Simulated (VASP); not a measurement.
# AlIr (Pm-3m) in VASP: a series of runs

The runs below take AlIr through single point, with PBEsol.

Everything below comes from runs of VASP 6.6.1. Logs are shortened: lines on timing, memory, paths and dates and some standing lists are left out, and cuts for length are marked.

### Step 1. The cell of the first run

The structure is cubic, space group Pm-3m (No. 221). Conventional cell: a = 2.952 Å, b = 2.952 Å, c = 2.952 Å, α = 90.00°, β = 90.00°, γ = 90.00°. Al (site symmetry m-3m) is surrounded by 8 Ir at 2.56 Å. Ir (site symmetry m-3m) is surrounded by 8 Al at 2.56 Å.

The cell comes from a database or a generator and needn't be the stable form of this composition.

### Step 2. Single point, PBEsol (cell relaxed at 10 GPa)

The input, INCAR:

```
SYSTEM = AlIr
PREC     = Accurate       ! precision mode
ENCUT    = 520            ! plane-wave cutoff, eV
EDIFF    = 1E-6           ! SCF threshold, eV
ISMEAR   = -1             ! smearing method
SIGMA    = 0.08           ! smearing width, eV
LREAL    = .False.        ! projectors in reciprocal space
LASPH    = .True.         ! aspherical terms in the spheres
NELM     = 60             ! most SCF steps
ALGO     = Normal         ! electronic algorithm
ISIF     = 2              ! what is computed and relaxed
LWAVE    = .False.        ! write WAVECAR
LCHARG   = .False.        ! write CHGCAR
GGA      = PS             ! functional
NBANDS   = 13             ! bands
```

The input, KPOINTS:

```
Automatic mesh
0
Gamma
  16 16 16
  0 0 0
```

The input, POSCAR:

```
AlIr
1.0
    2.9524397394      0.0000000000      0.0000000000
    0.0000000000      2.9524397394      0.0000000000
    0.0000000000      0.0000000000      2.9524397394
Al Ir
1 1
Direct
    0.0000000000      0.0000000000      0.0000000000
    0.5000000000      0.5000000000      0.5000000000
```

Potentials or basis: VASP PAW PBE potentials, release 64 (Al, Ir).

On the command line:

```bash
> cat potpaw_PBE.64/Al/POTCAR potpaw_PBE.64/Ir/POTCAR > POTCAR
> mpirun -np 1 vasp_std > vasp.out
```

OUTCAR:

```text
SYSTEM = AlIr
   PREC = Accurate
   ENCUT = 520
   EDIFF = 1E-6
   ISMEAR = -1
   LREAL = .False.
   LASPH = .True.
   NELM = 60
   ISIF = 2
   GGA = PS

 ion  position               nearest neighbor table
   1  0.000  0.000  0.000-   2 2.56   2 2.56   2 2.56   2 2.56   2 2.56   2 2.56   2 2.56   2 2.56

   2  0.500  0.500  0.500-   1 2.56   1 2.56   1 2.56   1 2.56   1 2.56   1 2.56   1 2.56   1 2.56

  LATTYP: Found a simple cubic cell.
 ALAT       =     2.9524397394

  Lattice vectors:

 A1 = (   2.9524397394,   0.0000000000,   0.0000000000)
 A2 = (   0.0000000000,   2.9524397394,   0.0000000000)
 A3 = (   0.0000000000,   0.0000000000,   2.9524397394)

Analysis of symmetry for initial positions (statically):
=====================================================================
 Subroutine PRICEL returns:
 Original cell was already a primitive cell.

 Routine SETGRP: Setting up the symmetry group for a
 simple cubic supercell.

 Subroutine GETGRP returns: Found 48 space group operations
 (whereof 48 operations were pure point group operations)
 out of a pool of 48 trial point group operations.

The static configuration has the point symmetry O_h .

Analysis of symmetry for dynamics (positions and initial velocities):
=====================================================================
 Subroutine PRICEL returns:
 Original cell was already a primitive cell.

 Routine SETGRP: Setting up the symmetry group for a
 simple cubic supercell.

 Subroutine GETGRP returns: Found 48 space group operations
 (whereof 48 operations were pure point group operations)
 out of a pool of 48 trial point group operations.

The dynamic configuration has the point symmetry O_h .

 Subroutine INISYM returns: Found 48 space group operations
 (whereof 48 operations are pure point group operations),
 and found     1 'primitive' translations

----------------------------------------------------------------------------------------

                                     Primitive cell

  volume of cell :      25.7361

  direct lattice vectors                    reciprocal lattice vectors
     2.952439739  0.000000000  0.000000000     0.338702933  0.000000000  0.000000000
     0.000000000  2.952439739  0.000000000     0.000000000  0.338702933  0.000000000
     0.000000000  0.000000000  2.952439739     0.000000000  0.000000000  0.338702933

  length of vectors
     2.952439739  2.952439739  2.952439739     0.338702933  0.338702933  0.338702933

  position of ions in fractional coordinates (direct lattice)
     0.000000000  0.000000000  0.000000000
     0.500000000  0.500000000  0.500000000

  ion indices of the primitive-cell ions
   primitive index   ion index
                 1           1
                 2           2

----------------------------------------------------------------------------------------

 KPOINTS: Automatic mesh

Automatic generation of k-mesh.
 Grid dimensions read from file:
 generate k-points for:   16   16   16

 Generating k-lattice:

  Cartesian coordinates                     Fractional coordinates (reciprocal lattice)
     0.021168933  0.000000000  0.000000000     0.062500000  0.000000000  0.000000000
     0.000000000  0.021168933  0.000000000     0.000000000  0.062500000  0.000000000
     0.000000000  0.000000000  0.021168933     0.000000000  0.000000000  0.062500000

  Length of vectors
     0.021168933  0.021168933  0.021168933

  Shift w.r.t. Gamma in fractional coordinates (k-lattice)
     0.000000000  0.000000000  0.000000000

 Subroutine IBZKPT returns following result:
 ===========================================

 Found    165 irreducible k-points:

 Following reciprocal coordinates:
            Coordinates               Weight
  0.000000  0.000000  0.000000      1.000000
  0.062500  0.000000  0.000000      6.000000
  0.125000  0.000000  0.000000      6.000000
  0.187500  0.000000  0.000000      6.000000
  0.250000  0.000000  0.000000      6.000000
  0.312500  0.000000  0.000000      6.000000
[... 16 lines left out ...]
  0.437500  0.125000  0.000000     24.000000
  0.500000  0.125000  0.000000     12.000000
 [... further k-points ...]
   k-points           NKPTS =    165   k-points in BZ     NKDIM =    165   number of bands    NBANDS=     13
   number of dos      NEDOS =    301   number of ions     NIONS =      2
   total plane-waves  NPLWV =  13824
   dimension x,y,z NGX =    24 NGY =   24 NGZ =   24
   dimension x,y,z NGXF=    48 NGYF=   48 NGZF=   48
   ions per type =               1   1
   NGX,Y,Z   is equivalent  to a cutoff of  13.51, 13.51, 13.51 a.u.
   NGXF,Y,Z  is equivalent  to a cutoff of  27.03, 27.03, 27.03 a.u.
 SYSTEM =  AlIr
   PREC   = accura    normal or accurate (medium, high low for compatibility)
   ISTART =      0    job   : 0-new  1-cont  2-samecut
   ICHARG =      2    charge: 1-file 2-atom 10-const
   ISPIN  =      1    spin polarized calculation?
   LNONCOLLINEAR =      F non collinear calculations
   LSORBIT =      F    spin-orbit coupling
   LASPH  =      T    aspherical Exc in radial PAW
   ENCUT  =  520.0 eV  38.22 Ry    6.18 a.u.   5.49  5.49  5.49*2*pi/ulx,y,z
   NELM   =     60;   NELMIN=  2; NELMDL= -5     # of ELM steps
   EDIFF  = 0.1E-05   stopping-criterion for ELM
   LREAL  =      F    real-space projection
   EDIFFG = 0.1E-04   stopping-criterion for IOM
   NSW    =      0    number of steps for IOM
   IBRION =     -1    ionic relax: 0-MD 1-quasi-New 2-CG
   NFREE  =      0    steps in history (QN), initial steepest desc. (CG)
   ISIF   =      2    stress and relaxation
   ISYM   =      2    0-nonsym 1-usesym 2-fastsym
   POTIM  = 0.5000    time-step for ionic-motion
   TEBEG  =    0.0;   TEEND  =   0.0 temperature during run
   PSTRESS=    0.0 pullay stress
   NELECT =      12.0000    total number of electrons
   NUPDOWN=      -1.0000    fix difference up-down
   EMIN   =  10.00;   EMAX   =-10.00  energy-range for DOS
   EFERMI =   0.00;   METHOD = LEGACY
   ISMEAR =    -1;   SIGMA  =   0.08  broadening in eV -4-tet -1-fermi 0-gaus
   EFERMI_NEDOS =   21; number of points for ismear=-14 and -15
   IALGO  =     38    algorithm
   IMIX   =      4    mixing-type and parameters
     AMIX     =   0.40;   BMIX     =  1.00
     AMIX_MAG =   1.60;   BMIX_MAG =  1.00
  volume/ion in A,a.u.               =      12.87        86.84
  Fermi-wavevector in a.u.,A,eV,Ry     =   1.269465  2.398942 21.926366  1.611542
  Thomas-Fermi vector in A             =   2.402505
   LORBIT       =      0    0 simple, 1 ext, 2 COOP (PROOUT), +10 PAW based schemes
   GGA     = PS    functional components
   LHFCALC =     F    Hartree Fock is set to
   AEXX    =    0.0000 exact exchange contribution
   IVDW    =     0    specifies the selected vdW correction
   LEPSILON=     F    determine dielectric tensor
   LRPA    =     F    only Hartree local field effects (RPA)
 non-spin polarized calculation
  energy-cutoff  :      520.00
  volume of cell :       25.74
 maximum number of plane-waves:       739
 NGX is ok and might be reduce to    24
   NGX = 11   NGY = 11   NGZ = 11

 number of electron      11.9999999 magnetization

 Free energy of the ion-electron system (eV)
  ---------------------------------------------------
  ext. energy  EPLUGINS =         0.00000000
  ---------------------------------------------------
  free energy    TOTEN  =       -15.77055931 eV

  energy without entropy =      -15.76113012  energy(sigma->0) =      -15.76584472

 E-fermi :  11.4231     XC(G=0): -12.9467

 val. band max:       11.3757184659   @ k =   0.5000   0.4375   0.1250
 cond. band min:      11.4266251349   @ k =   0.4375   0.4375   0.0625
 fundamental gap:      0.0509066689
 Fermi energy:        11.4230992799

 k-point     1 :       0.0000    0.0000    0.0000
  band No.  band energies     occupation
      1      -1.3034      2.00000
      2       5.1807      2.00000
      3       5.1807      2.00000
      4       9.5285      2.00000
      5       9.5285      2.00000
      6       9.5285      2.00000
      7      15.7701      0.00000
      8      15.7701      0.00000
      9      15.7701      0.00000
     10      21.4500      0.00000
     11      21.4500      0.00000
     12      23.6071      0.00000
     13      29.9849      0.00000

 k-point     2 :       0.0625    0.0000    0.0000
  band No.  band energies     occupation
      1      -1.2213      2.00000
      2       5.2085      2.00000
      3       5.2169      2.00000
      4       9.4161      2.00000
      5       9.4161      2.00000
      6       9.5397      2.00000
      7      15.3629      0.00000
      8      15.9404      0.00000
      9      15.9404      0.00000
     10      21.2237      0.00000
     11      21.7161      0.00000
     12      23.9160      0.00000
     13      29.7796      0.00000

 k-point     3 :       0.1250    0.0000    0.0000
  band No.  band energies     occupation
      1      -0.9784      2.00000
      2       5.2890      2.00000
      3       5.3094      2.00000
      4       9.1212      2.00000
      5       9.1212      2.00000
      6       9.5717      2.00000
      7      14.4393      0.00000
      8      16.4081      0.00000
      9      16.4081      0.00000
     10      20.6333      0.00000
     11      22.1422      0.00000
     12      24.9198      0.00000
     13      29.1115      0.00000

 k-point     4 :       0.1875    0.0000    0.0000
  band No.  band energies     occupation
      1      -0.5847      2.00000
      2       5.4064      2.00000
      3       5.4138      2.00000
      4       8.7331      2.00000
      5       8.7331      2.00000
      6       9.6201      2.00000
      7      13.4180      0.00000
      8      17.0820      0.00000
      9      17.0820      0.00000
     10      19.8559      0.00000
     11      22.4486      0.00000
     12      26.4810      0.00000
     13      28.1073      0.00000

 k-point     5 :       0.2500    0.0000    0.0000
  band No.  band energies     occupation
      1      -0.0567      2.00000
      2       5.4171      2.00000
      3       5.5683      2.00000
      4       8.3334      2.00000
      5       8.3334      2.00000
      6       9.6780      2.00000
      7      12.5506      0.00000
      8      17.8776      0.00000
      9      17.8776      0.00000
     10      19.0459      0.00000
     11      22.6848      0.00000
     12      26.9808      0.00000
     13      26.9808      0.00000
[... 257 lines left out ...]
 k-point    22 :       0.3750    0.1250    0.0000
  band No.  band energies     occupation
      1       1.5778      2.00000
      2       4.7931      2.00000
      3       6.0522      2.00000
      4       7.5815      2.00000
      5       7.7649      2.00000
      6       9.4335      2.00000
      7      11.9007      0.00510
      8      17.4196      0.00000
      9      18.6296      0.00000
     10      20.2293      0.00000
     11      23.2869      0.00000
     12      24.4662      0.00000
     13      24.8047      0.00000

 k-point    23 :       0.4375    0.1250    0.0000
  band No.  band energies     occupation
      1       2.2949      2.00000
      2       4.1769      2.00000
      3       6.1665      2.00000
      4       7.5199      2.00000
      5       7.5948      2.00000
      6       9.4713      2.00000
      7      11.7429      0.03606
      8      17.5716      0.00000
      9      18.7407      0.00000
     10      21.0530      0.00000
     11      22.2895      0.00000
     12      23.5471      0.00000
     13      25.1812      0.00000

 k-point    24 :       0.5000    0.1250    0.0000
  band No.  band energies     occupation
      1       2.7403      2.00000
      2       3.7596      2.00000
      3       6.2100      2.00000
      4       7.4941      2.00000
      5       7.5369      2.00000
      6       9.4846      2.00000
      7      11.7110      0.05326
      8      17.5510      0.00000
      9      18.9232      0.00000
     10      21.5165      0.00000
     11      21.8638      0.00000
     12      23.0536      0.00000
     13      25.3559      0.00000

 [... further k-points ...]
[... 5 lines left out ...]
  --------------------------------------------------------------------------------------
  -------------------------------------------------------------------------------------
  Total        1.6915028      1.6915028      1.6915028     -0.0000000     -0.0000000     -0.0000000
  in kB      105.3028594    105.3028594    105.3028594     -0.0000000     -0.0000000     -0.0000000
  external PRESSURE =     105.3028594 kB  Pullay stress =       0.0000000 kB

 VOLUME and BASIS-vectors are now :
 -----------------------------------------------------------------------------
  energy-cutoff  :      520.00
  volume of cell :       25.74
      direct lattice vectors                 reciprocal lattice vectors
     2.952439739  0.000000000  0.000000000     0.338702933  0.000000000  0.000000000
     0.000000000  2.952439739  0.000000000     0.000000000  0.338702933  0.000000000
     0.000000000  0.000000000  2.952439739     0.000000000  0.000000000  0.338702933

 POSITION                                       TOTAL-FORCE (eV/Angst)
 -----------------------------------------------------------------------------------
      0.00000      0.00000      0.00000         0.000000      0.000000      0.000000
      1.47622      1.47622      1.47622         0.000000      0.000000      0.000000
 -----------------------------------------------------------------------------------
    total drift:                                0.000000     -0.000000     -0.000000

  FREE ENERGIE OF THE ION-ELECTRON SYSTEM (eV)
  ---------------------------------------------------
  free  energy   TOTEN  =       -15.7705593089 eV

  energy  without entropy=      -15.7611301213  energy(sigma->0) =      -15.76584472
```

It took 17 s on 1 thread of Intel Xeon Platinum 8559C (Emerald Rapids), shared host; peak memory 0.19 GiB.

What came out:

```yaml
Free_energy: -15.7706 eV
Pressure: 10.5 GPa
Band_gap_on_the_k_mesh: none (metal or under the smearing width)
```

Caveat: the PAW data sets were made with another functional, which shifts forces and pressure a little. Spin-orbit coupling is left out, which matters for the levels of Ir.

### Step 3. Single point, PBEsol (cell relaxed at 4 GPa)

The input, INCAR:

```
  ALGO = Normal
  EDIFF = 1E-6
  ENCUT = 520
  GGA = PS
  ISIF = 2
  ISMEAR = -1
  LASPH = T
  LCHARG = F
  LREAL = F
  LWAVE = F
  NBANDS = 13
  NELM = 100
  PREC = Accurate
  SIGMA = 0.08
```

The input, KPOINTS:

```
k-points
0
Gamma
  16 16 16
```

The input, POSCAR:

```
AlIr
1.0
    2.9737927235      0.0000000000      0.0000000000
    0.0000000000      2.9737927235      0.0000000000
    0.0000000000      0.0000000000      2.9737927235
Al Ir
1 1
Direct
    0.0000000000      0.0000000000      0.0000000000
    0.5000000000      0.5000000000      0.5000000000
```

Potentials or basis: VASP PAW PBE potentials, release 64 (Al, Ir).

On the command line:

```bash
> cat potpaw_PBE.64/Al/POTCAR potpaw_PBE.64/Ir/POTCAR > POTCAR
> mpirun -np 1 vasp_std > vasp.out
```

Wall time 16 s (1 thread of Intel Xeon Platinum 8559C (Emerald Rapids), shared host); peak memory 0.18 GiB.

The run converged. Its results:

* Free energy: -15.7967 eV
* Pressure: 4.4 GPa
* Band gap on the k mesh: none (metal or under the smearing width)

Levels at points of the mesh, in eV from the Fermi level:
```
           k point  band 4  band 5  band 6  band 7  band 8  band 9
(0.00, 0.00, 0.00)   -1.83   -1.83   -1.83    4.31    4.31    4.31
(0.50, 0.00, 0.00)   -3.83   -3.83   -1.54    0.27    5.89    9.20
(0.50, 0.50, 0.00)   -3.37   -3.34   -3.34   -0.25    2.29    5.34
(0.50, 0.50, 0.50)   -0.14   -0.14    1.15    1.97    1.97    1.97
```

Caveat: the PAW data sets were made with another functional, which shifts forces and pressure a little. Spin-orbit coupling is left out, which matters for the levels of Ir.

(Continued in part 2 of 3.)
